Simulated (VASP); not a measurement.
# PtS2: energy above the lowest point against volume scale, fitted and tested on a withheld row

System: PtS2, 1 Pt and 2 S in the cell, space group P-3m1. From the study “A VASP study of PtS2 (r2SCAN + rVV10): structure first, properties next”.

Method: r2SCAN with rVV10; plane waves and PAW (Pt, S) (VASP 6.6.1). Settings shared by all rows: PAW datasets (Pt, S), PAW release PBE 64, 7×7×5 k-mesh, ENCUT 400 eV, ISMEAR 0, SIGMA 0.05 eV. Spin-orbit coupling is left out, and with elements this heavy it would split and shift bands near the edges, and it can change the kind of a small gap. No search among competing phases was made, and a listed structure need not be the one stable at ambient conditions. All values are for a static lattice at zero temperature.

The table, with one value held back:

| volume scale | energy above the lowest point (meV/atom) |
| --- | --- |
| 0.94 | 34.86 |
| 0.96 | 15.04 |
| 0.98 | 3.72 |
| 1 | 0.00 |
| 1.02 | 3.06 |
| 1.04 | ? |
| 1.06 | 26.56 |

Choose a law, fit it, and give the withheld energy above the lowest point (volume scale = 1.04).

**Law.** Energy against volume follows the Birch–Murnaghan form, which is a polynomial in the Eulerian strain: third order, a cubic in t = (V/1)^(−2/3) − 1. In symbols, E = c0 + c1 t + c2 t² + c3 t³, with energy above the lowest point in meV/atom.

**Fit.** Least squares on 6 rows gives c0 = 0.007465, c1 = 15.4354, c2 = 18977.1 and c3 = 7359.46.

| volume scale | t | computed | fit | computed − fit |
| --- | --- | --- | --- | --- |
| 0.94 | 0.042113 | 34.86 | 34.863 | -0.003 |
| 0.96 | 0.027588 | 15.04 | 15.032 | 0.008 |
| 0.98 | 0.01356 | 3.72 | 3.724 | -0.004 |
| 1 | 0 | 0.00 | 0.007 | -0.007 |
| 1.02 | -0.013115 | 3.06 | 3.053 | 0.007 |
| 1.06 | -0.038101 | 26.56 | 26.561 | -0.001 |

The slope vanishes at t = -4.07e-4, so the minimum lies at V = 1 × (1 + t)^(−3/2) = 1.001.

Shape and fractional positions are held, so this modulus can lie above that of a cell free to relax.

**Prediction.** At volume scale = 1.04, t = -0.025808, so the law predicts 12.123 meV/atom. The computed value is 12.13 meV/atom, within one unit of its last digit of the prediction. The row lies between fitted rows, so this is an interpolation. The miss is of the size of the rounding of the printed values.

Measured cost of this study's runs, whether or not they are used above (VASP, SCF, r2SCAN+rVV10, PtS2, 3 atoms, k-mesh 7×7×5, cutoff 400 eV): 6 runs, 45 to 49 s each, on 2 MPI ranks of AMD EPYC 9R14 (Zen 4), shared host.

[Hosts, paths, dates, database ids (printed as entryN), source tags and the programs' standing remarks are cut or masked in the printed files.]

[A measured line is paired with the nearest computed mode of its activity, which favours agreement.]

[In band tables of VASP the shares of atoms and orbitals are scaled to a sum of 1 inside the atoms' spheres.]
